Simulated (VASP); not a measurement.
# B16P15 (a cell with a defect) in VASP: notebook

B16P15 (a cell with a defect) is run at these levels: PBE; tasks: single point.

Everything below comes from runs of VASP 6.6.1. Logs are shortened: lines on timing, memory, paths and dates and some standing lists are left out, and cuts for length are marked.

### Step 1. The cell of the first run

The cell holds a defect, 31 atoms: a = 7.878 Å, b = 7.878 Å, c = 7.878 Å, α = 109.47°, β = 109.47°, γ = 109.47°.

### Step 2. Single point, PBE

The input, INCAR:

```
ALGO     = Normal         # electronic algorithm
EDIFF    = 1E-6           # SCF threshold, eV
ENCUT    = 420            # plane-wave cutoff, eV
GGA      = PE             # functional
GGA_COMPAT= F            
ISIF     = 2              # what is computed and relaxed
ISMEAR   = -1             # smearing method
LASPH    = T              # aspherical terms in the spheres
LCHARG   = F              # write CHGCAR
LREAL    = Auto         
LWAVE    = F              # write WAVECAR
NBANDS   = 82             # bands
NELECT   = 124.0        
NELM     = 120            # most SCF steps
PREC     = Accurate       # precision mode
SIGMA    = 0.01           # smearing width, eV
```

The input, KPOINTS:

```
Automatic mesh
0
Gamma
  1 1 1
  0.25 0.25 0.25
```

The input, POSCAR:

```
B16P15
1.0
   -4.5480984036      4.5480984036     -4.5480984036
    4.5480984036      4.5480984036      4.5480984036
    4.5480984036     -4.5480984036     -4.5480984036
B P
16 15
Direct
    0.0031748582      0.0030569561      0.0021477572
   -0.0022480515      0.2502889379      0.7497344332
    0.0020452429      0.5001250924      0.4986256760
   -0.0010462182      0.7477954600      0.2477937972
    0.2502032117     -0.0019480651      0.7497387129
    0.2267139119      0.2266785631      0.4813670921
    0.2498298865      0.5008612020      0.2514622557
    0.2530707083      0.7512485155      0.0008436193
    0.5000524714      0.0018165688      0.4986662002
    0.5009396789      0.2497958268      0.2516189852
    0.4950202241      0.4951004823      0.0181061713
    0.5059380690      0.7742055659      0.7497842268
    0.7480670192     -0.0009009000      0.2480221573
    0.7511405516      0.2528674688      0.0008000465
    0.7742061586      0.5058518904      0.7496746759
    0.7507781934      0.7506683731      0.4974350668
    0.0004397539      0.0005072641      0.7497545727
   -0.0001821107      0.2490953870      0.4997726850
    0.0004947549      0.5003954511      0.2496676535
    0.0012111929      0.7510624027     -0.0010728501
    0.2489323426     -0.0003465249      0.4995872699
    0.2544481307      0.2544011961      0.2573777167
    0.2497837828      0.4991077241     -0.0002803949
    0.2542525632      0.7467088503      0.7497339121
    0.5005445164      0.0004746481      0.2497932906
    0.4991005219      0.2498687901     -0.0001677744
    0.5019200774      0.7518490758      0.5004432568
    0.7512661970      0.0011655435     -0.0009062939
    0.7464574147      0.2541512322      0.7497180387
    0.7520811302      0.5018463105      0.5004948210
    0.7467703240      0.7467352814      0.2421591416
```

Potentials or basis: VASP PAW PBE potentials, release 64 (B, P).

Started as:

```bash
> cat potpaw_PBE.64/B/POTCAR potpaw_PBE.64/P/POTCAR > POTCAR
> mpirun -np 1 vasp_std > vasp.out
```

OUTCAR:

```text
EDIFF = 1E-6
   ENCUT = 420
   GGA = PE
   ISIF = 2
   ISMEAR = -1
   LASPH = T
   LREAL = Auto
   NELECT = 124.0
   NELM = 120
   PREC = Accurate

 ion  position               nearest neighbor table
   1  0.003  0.003  0.002-  28 1.97  20 1.97  17 1.97  22 1.99
   2  0.998  0.250  0.750-  18 1.97  23 1.97  17 1.97  29 1.99
   3  0.002  0.500  0.499-  19 1.96  24 1.97  18 1.97  30 1.98
   4  0.999  0.748  0.248-  19 1.96  31 1.97  20 1.98  21 1.98
   5  0.250  0.998  0.750-  21 1.97  26 1.97  17 1.97  24 1.99
   6  0.227  0.227  0.481-  21 1.90  18 1.90  22 1.92
   7  0.250  0.501  0.251-  19 1.96  22 1.97  27 1.97  23 1.98
   8  0.253  0.751  0.001-  25 1.96  24 1.97  23 1.97  20 1.98
   9  0.500  0.002  0.499-  25 1.96  29 1.97  21 1.98  27 1.98
  10  0.501  0.250  0.252-  25 1.96  22 1.97  30 1.97  26 1.98
  11  0.495  0.495  0.018-  23 1.90  26 1.90  31 1.92
  12  0.506  0.774  0.750-  28 1.90  27 1.90  24 1.92
  13  0.748  0.999  0.248-  25 1.96  31 1.97  28 1.97  18 1.98
  14  0.751  0.253  0.001-  19 1.96  29 1.97  26 1.98  28 1.98
  15  0.774  0.506  0.750-  30 1.90  20 1.90  29 1.92
  16  0.751  0.751  0.497-  27 1.97  30 1.97  17 1.97  31 1.99
  17  0.000  0.001  0.750-   5 1.97  16 1.97   1 1.97   2 1.97
  18  1.000  0.249  0.500-   6 1.90   2 1.97   3 1.97  13 1.98
  19  0.000  0.500  0.250-   3 1.96   4 1.96   7 1.96  14 1.96
  20  0.001  0.751  0.999-  15 1.90   1 1.97   4 1.98   8 1.98
  21  0.249  1.000  0.500-   6 1.90   5 1.97   9 1.98   4 1.98
[... 8 lines left out ...]
  30  0.752  0.502  0.500-  15 1.90  16 1.97  10 1.97   3 1.98
  31  0.747  0.747  0.242-  11 1.92   4 1.97  13 1.97  16 1.99

  LATTYP: Found a body centered cubic cell.
 ALAT       =     9.0961968072

  Lattice vectors:

 A1 = (  -4.5480984036,   4.5480984036,  -4.5480984036)
 A2 = (   4.5480984036,   4.5480984036,   4.5480984036)
 A3 = (   4.5480984036,  -4.5480984036,  -4.5480984036)

Analysis of symmetry for initial positions (statically):
=====================================================================
 Subroutine PRICEL returns:
 Original cell was already a primitive cell.

 Routine SETGRP: Setting up the symmetry group for a
 body centered cubic supercell.

 Subroutine GETGRP returns: Found  1 space group operations
 (whereof  1 operations were pure point group operations)
 out of a pool of 48 trial point group operations.

The static configuration has the point symmetry C_1 .

Analysis of symmetry for dynamics (positions and initial velocities):
=====================================================================
 Subroutine PRICEL returns:
 Original cell was already a primitive cell.

 Routine SETGRP: Setting up the symmetry group for a
 body centered cubic supercell.

 Subroutine GETGRP returns: Found  1 space group operations
 (whereof  1 operations were pure point group operations)
 out of a pool of 48 trial point group operations.

The dynamic configuration has the point symmetry C_1 .

 Subroutine INISYM returns: Found  1 space group operations
 (whereof  1 operations are pure point group operations),
 and found     1 'primitive' translations

----------------------------------------------------------------------------------------

                                     Primitive cell

  volume of cell :     376.3133

  direct lattice vectors                    reciprocal lattice vectors
    -4.548098404  4.548098404 -4.548098404     0.000000000  0.109936056 -0.109936056
     4.548098404  4.548098404  4.548098404     0.109936056  0.109936056  0.000000000
     4.548098404 -4.548098404 -4.548098404     0.109936056  0.000000000 -0.109936056

  length of vectors
     7.877537513  7.877537513  7.877537513     0.155473061  0.155473061  0.155473061

  position of ions in fractional coordinates (direct lattice)
     0.003174858  0.003056956  0.002147757
     0.997751949  0.250288938  0.749734433
     0.002045243  0.500125092  0.498625676
     0.998953782  0.747795460  0.247793797
     0.250203212  0.998051935  0.749738713
     0.226713912  0.226678563  0.481367092
[... 23 lines left out ...]
     0.752081130  0.501846310  0.500494821
     0.746770324  0.746735281  0.242159142

  ion indices of the primitive-cell ions
   primitive index   ion index
                 1           1
                 2           2
                 3           3
                 4           4
                 5           5
                 6           6
[... 23 lines left out ...]
                30          30
                31          31

----------------------------------------------------------------------------------------

 KPOINTS: Automatic mesh

Automatic generation of k-mesh.
 Grid dimensions read from file:
 generate k-points for:    1    1    1

 Generating k-lattice:

  Cartesian coordinates                     Fractional coordinates (reciprocal lattice)
     0.000000000  0.109936056 -0.109936056     1.000000000  0.000000000  0.000000000
     0.109936056  0.109936056  0.000000000     0.000000000  1.000000000  0.000000000
     0.109936056  0.000000000 -0.109936056     0.000000000  0.000000000  1.000000000

  Length of vectors
     0.155473061  0.155473061  0.155473061

  Shift w.r.t. Gamma in fractional coordinates (k-lattice)
     0.250000000  0.250000000  0.250000000

 Subroutine IBZKPT returns following result:
 ===========================================

 Found      1 irreducible k-points:

 Following reciprocal coordinates:
            Coordinates               Weight
  0.250000  0.250000  0.250000      2.000000
   k-points           NKPTS =      1   k-points in BZ     NKDIM =      1   number of bands    NBANDS=     82
   number of dos      NEDOS =    301   number of ions     NIONS =     31
   total plane-waves  NPLWV = 157464
   dimension x,y,z NGX =    54 NGY =   54 NGZ =   54
   dimension x,y,z NGXF=   108 NGYF=  108 NGZF=  108
   ions per type =              16  15
   NGX,Y,Z   is equivalent  to a cutoff of  11.40, 11.40, 11.40 a.u.
   NGXF,Y,Z  is equivalent  to a cutoff of  22.79, 22.79, 22.79 a.u.
 SYSTEM =  unknown system
   PREC   = accura    normal or accurate (medium, high low for compatibility)
   ISTART =      0    job   : 0-new  1-cont  2-samecut
   ICHARG =      2    charge: 1-file 2-atom 10-const
   ISPIN  =      1    spin polarized calculation?
   LNONCOLLINEAR =      F non collinear calculations
   LSORBIT =      F    spin-orbit coupling
   LASPH  =      T    aspherical Exc in radial PAW
   ENCUT  =  420.0 eV  30.87 Ry    5.56 a.u.  13.16 13.16 13.16*2*pi/ulx,y,z
   NELM   =    120;   NELMIN=  2; NELMDL= -5     # of ELM steps
   EDIFF  = 0.1E-05   stopping-criterion for ELM
   LREAL  =      T    real-space projection
   EDIFFG = 0.1E-04   stopping-criterion for IOM
   NSW    =      0    number of steps for IOM
   IBRION =     -1    ionic relax: 0-MD 1-quasi-New 2-CG
   NFREE  =      0    steps in history (QN), initial steepest desc. (CG)
   ISIF   =      2    stress and relaxation
   ISYM   =      2    0-nonsym 1-usesym 2-fastsym
   POTIM  = 0.5000    time-step for ionic-motion
   TEBEG  =    0.0;   TEEND  =   0.0 temperature during run
   PSTRESS=    0.0 pullay stress
   NELECT =     124.0000    total number of electrons
   NUPDOWN=      -1.0000    fix difference up-down
   EMIN   =  10.00;   EMAX   =-10.00  energy-range for DOS
   EFERMI =   0.00;   METHOD = LEGACY
   ISMEAR =    -1;   SIGMA  =   0.01  broadening in eV -4-tet -1-fermi 0-gaus
   EFERMI_NEDOS =   21; number of points for ismear=-14 and -15
   IALGO  =     38    algorithm
   IMIX   =      4    mixing-type and parameters
     AMIX     =   0.40;   BMIX     =  1.00
     AMIX_MAG =   1.60;   BMIX_MAG =  1.00
  volume/ion in A,a.u.               =      12.14        81.92
  Fermi-wavevector in a.u.,A,eV,Ry     =   1.130747  2.136802 17.396264  1.278589
  Thomas-Fermi vector in A             =   2.267445
   LORBIT       =      0    0 simple, 1 ext, 2 COOP (PROOUT), +10 PAW based schemes
   GGA     = PE    functional components
   LHFCALC =     F    Hartree Fock is set to
   AEXX    =    0.0000 exact exchange contribution
   IVDW    =     0    specifies the selected vdW correction
   LEPSILON=     F    determine dielectric tensor
   LRPA    =     F    only Hartree local field effects (RPA)
 non-spin polarized calculation
  energy-cutoff  :      420.00
  volume of cell :      376.31
 maximum number of plane-waves:      7416
 NGX is ok and might be reduce to    54
   NGX = 27   NGY = 27   NGZ = 27

 number of electron     123.9999992 magnetization

 Free energy of the ion-electron system (eV)
  ---------------------------------------------------
  ext. energy  EPLUGINS =         0.00000000
  ---------------------------------------------------
  free energy    TOTEN  =      -186.06711485 eV

  energy without entropy =     -186.05975131  energy(sigma->0) =     -186.06343308

 E-fermi :   8.2585     XC(G=0): -10.6972

 val. band max:        8.2268252551   @ k =   0.2500   0.2500   0.2500
 cond. band min:       8.2969566549   @ k =   0.2500   0.2500   0.2500
 fundamental gap:      0.0701313998
 Fermi energy:         8.2584529727

 k-point     1 :       0.2500    0.2500    0.2500
  band No.  band energies     occupation
      1      -7.5739      2.00000
      2      -7.5735      2.00000
      3      -7.5421      2.00000
      4      -7.0774      2.00000
      5      -5.0378      2.00000
      6      -5.0374      2.00000
[... 66 lines left out ...]
     73       9.7908      0.00000
     74       9.7980      0.00000
 [bands above 74 left out]

------------------------ aborting loop because EDIFF is reached ----------------------------------------

  FORCE on cell =-STRESS in cart. coord.  units (eV):
  Direction    XX          YY          ZZ          XY          YZ          ZX
  --------------------------------------------------------------------------------------
  -------------------------------------------------------------------------------------
  Total        6.4166612     17.5124527      6.3982871     -0.0067730     -0.0285972     -0.0129384
  in kB       27.3193360     74.5603621     27.2411073     -0.0288363     -0.1217544     -0.0550859
  external PRESSURE =      43.0402684 kB  Pullay stress =       0.0000000 kB

 VOLUME and BASIS-vectors are now :
 -----------------------------------------------------------------------------
  energy-cutoff  :      420.00
  volume of cell :      376.31
      direct lattice vectors                 reciprocal lattice vectors
    -4.548098404  4.548098404 -4.548098404     0.000000000  0.109936056 -0.109936056
     4.548098404  4.548098404  4.548098404     0.109936056  0.109936056  0.000000000
     4.548098404 -4.548098404 -4.548098404     0.109936056  0.000000000 -0.109936056

 POSITION                                       TOTAL-FORCE (eV/Angst)
 -----------------------------------------------------------------------------------
      0.00923      0.01857     -0.01030         0.001568     -0.000175      0.000514
      0.01033      2.26635     -6.80940         0.000315     -0.000014      0.000107
      4.53311      0.01612     -0.00248         0.001004     -0.003419      0.001692
     -0.01530      6.81740     -2.26928         0.001427      0.003237     -0.003207
      6.81118      2.26730     -0.00860        -0.002932     -0.002427     -0.000573
      2.18914     -0.12723     -2.18947        -0.004834      0.004812      0.008517
[... 23 lines left out ...]
      1.13821      3.42669     -3.41439         0.004229      0.002308      0.002010
      1.10120      5.69125     -1.10152         0.002314     -0.001889     -0.001462
 -----------------------------------------------------------------------------------
    total drift:                                0.000527      0.003473      0.001767

  FREE ENERGIE OF THE ION-ELECTRON SYSTEM (eV)
  ---------------------------------------------------
  free  energy   TOTEN  =      -186.0671148548 eV

  energy  without entropy=     -186.0597513104  energy(sigma->0) =     -186.06343308
```

Run time: 3.4 min. Hardware: 1 thread of Intel Xeon 8259CL, shared host; peak memory 0.36 GiB.

Results:

| Quantity | Value |
| --- | --- |
| Free energy | -186.0671 eV |
| Largest force | 0.015 eV/Å |

Forces on the atoms (eV/Å):
```
B    0.002  0.000  0.001
B    0.000  0.000  0.000
B    0.001 -0.003  0.002
B    0.001  0.003 -0.003
B   -0.003 -0.002 -0.001
B   -0.005  0.005  0.009
B    0.001  0.002  0.001
B    0.000 -0.003  0.000
B   -0.003 -0.003  0.001
B   -0.004  0.001 -0.001
B    0.002  0.010 -0.011
B    0.005 -0.002  0.007
B    0.002  0.004 -0.001
B    0.001 -0.004 -0.001
B   -0.004 -0.006 -0.011
B    0.000  0.000  0.000
P    0.000  0.003 -0.001
P   -0.007  0.001 -0.004
P    0.001  0.000  0.000
P    0.002  0.003  0.001
P    0.003  0.001  0.005
P   -0.003 -0.006  0.001
P   -0.001 -0.004  0.003
P    0.003  0.005  0.000
P    0.000  0.000  0.004
P   -0.002 -0.004  0.000
P    0.004 -0.002 -0.002
P   -0.002 -0.002  0.003
P   -0.001  0.004 -0.002
P    0.004  0.002  0.002
P    0.002 -0.002 -0.001
```

Caveat: the k points lie up to 0.98 Å⁻¹ apart, too coarse for converged energies, forces and pressures; the cell carries a net charge on a neutralising background, which shifts energy and pressure; the cell is charged against a uniform background, so pressure and absolute levels hang on convention.

### Step 3. Single point, PBE

The input, INCAR:

```
PREC = Accurate ; ENCUT = 420
EDIFF = 1E-6 ; ISMEAR = -1
SIGMA = 0.01 ; LREAL = Auto
LASPH = True ; NELM = 120
ALGO = Normal ; ISIF = 2
LWAVE = False ; LCHARG = False
GGA = PE ; NBANDS = 82
NELECT = 122.0 ; GGA_COMPAT = False
```

KPOINTS is that of step 2.

The input, POSCAR:

```
B16P15
1.0
   -4.5480984036      4.5480984036     -4.5480984036
    4.5480984036      4.5480984036      4.5480984036
    4.5480984036     -4.5480984036     -4.5480984036
B P
16 15
Direct
   -0.0010420691     -0.0006525445     -0.0022254184
   -0.0000860311      0.2492028358      0.7488502178
   -0.0000865932      0.4998077574      0.4982382058
   -0.0010424148      0.7487317751      0.2483720025
    0.2488166329      0.0002474936      0.7488481973
    0.2243514739      0.2247379125      0.4737792857
    0.2488318720      0.4998170673      0.2493080423
    0.2505197265      0.7504145396     -0.0005454706
    0.4994264952      0.0002586216      0.4982342565
    0.4994314803      0.2492097439      0.2493041969
    0.4994410850      0.4998203051      0.0238604230
    0.4994321164      0.7747566013      0.7488464809
    0.7483615259     -0.0006555963      0.2483816101
    0.7500361230      0.2508715370     -0.0005499345
    0.7745413478      0.4998248864      0.7488444374
    0.7500367574      0.7504249356      0.4999056978
   -0.0005655135     -0.0001973778      0.7488500034
    0.0003378045      0.2521541184      0.5011990190
   -0.0005687813      0.4998064938      0.2488386553
   -0.0014633868      0.7512699412      0.0003019482
    0.2517772451      0.0007138972      0.5012035648
    0.2517877754      0.2521768117      0.2497656550
    0.2480167118      0.4998101168     -0.0035082929
    0.2480183425      0.7474403531      0.7488500689
    0.4994335434     -0.0001927329      0.2488457776
    0.4994241447      0.2483801301     -0.0035307952
    0.4994359510      0.7474395489      0.4974246475
    0.7508547072     -0.0011244631      0.0002738942
    0.7470689647      0.2483594900      0.7488427073
    0.7470798762      0.4998251498      0.4973948277
    0.7508522651      0.7512387130      0.2479025026
```

Potentials or basis: VASP PAW PBE potentials, release 64 (B, P).

Started as:

```bash
> cat potpaw_PBE.64/B/POTCAR potpaw_PBE.64/P/POTCAR > POTCAR
> mpirun -np 1 vasp_std > vasp.out
```

It took 2.2 min on 1 thread of Intel Xeon 8259CL, shared host; peak memory 0.36 GiB.

The run converged. Its results:

```
Free energy   : -202.4219 eV
Largest force : 0.008 eV/Å
```

Forces on the atoms (eV/Å):
```
B   -0.001  0.003  0.000
B    0.001 -0.004  0.000
B    0.000  0.000  0.003
B    0.001  0.000 -0.003
B    0.000  0.000  0.000
B   -0.004 -0.002  0.002
B    0.000 -0.001  0.001
B    0.003 -0.001  0.000
B   -0.001  0.000  0.001
B   -0.002 -0.001 -0.001
B    0.002 -0.004 -0.003
B    0.005  0.005  0.004
B    0.002  0.000  0.000
B    0.000  0.000 -0.001
B   -0.002  0.001 -0.003
B    0.000  0.002 -0.001
P    0.000  0.000  0.001
P   -0.004  0.002 -0.001
P    0.000  0.000 -0.001
P   -0.007 -0.002  0.002
P    0.000  0.002  0.004
P    0.000 -0.005 -0.001
P    0.000  0.001 -0.003
P   -0.001  0.003  0.000
P    0.001  0.001  0.000
P    0.004  0.000  0.000
P    0.004 -0.001  0.001
P   -0.002 -0.001  0.004
P    0.001  0.007  0.001
P    0.000 -0.001 -0.006
P   -0.001 -0.004  0.000
```

Levels at points of the mesh, in eV from the Fermi level:
| k point | band 57 | band 58 | band 59 | band 60 | band 61 | band 62 | band 63 | band 64 | band 65 | band 66 |
| --- | --- | --- | --- | --- | --- | --- | --- | --- | --- | --- |
| (0.25, 0.25, 0.25) | -0.62 | -0.55 | -0.55 | -0.55 | -0.29 | 1.91 | 1.91 | 1.91 | 3.15 | 3.15 |

Caveat: the k points lie up to 0.98 Å⁻¹ apart, too coarse for converged energies, forces and pressures; the cell carries a net charge on a neutralising background, which shifts energy and pressure; the cell is charged against a uniform background, so pressure and absolute levels hang on convention.
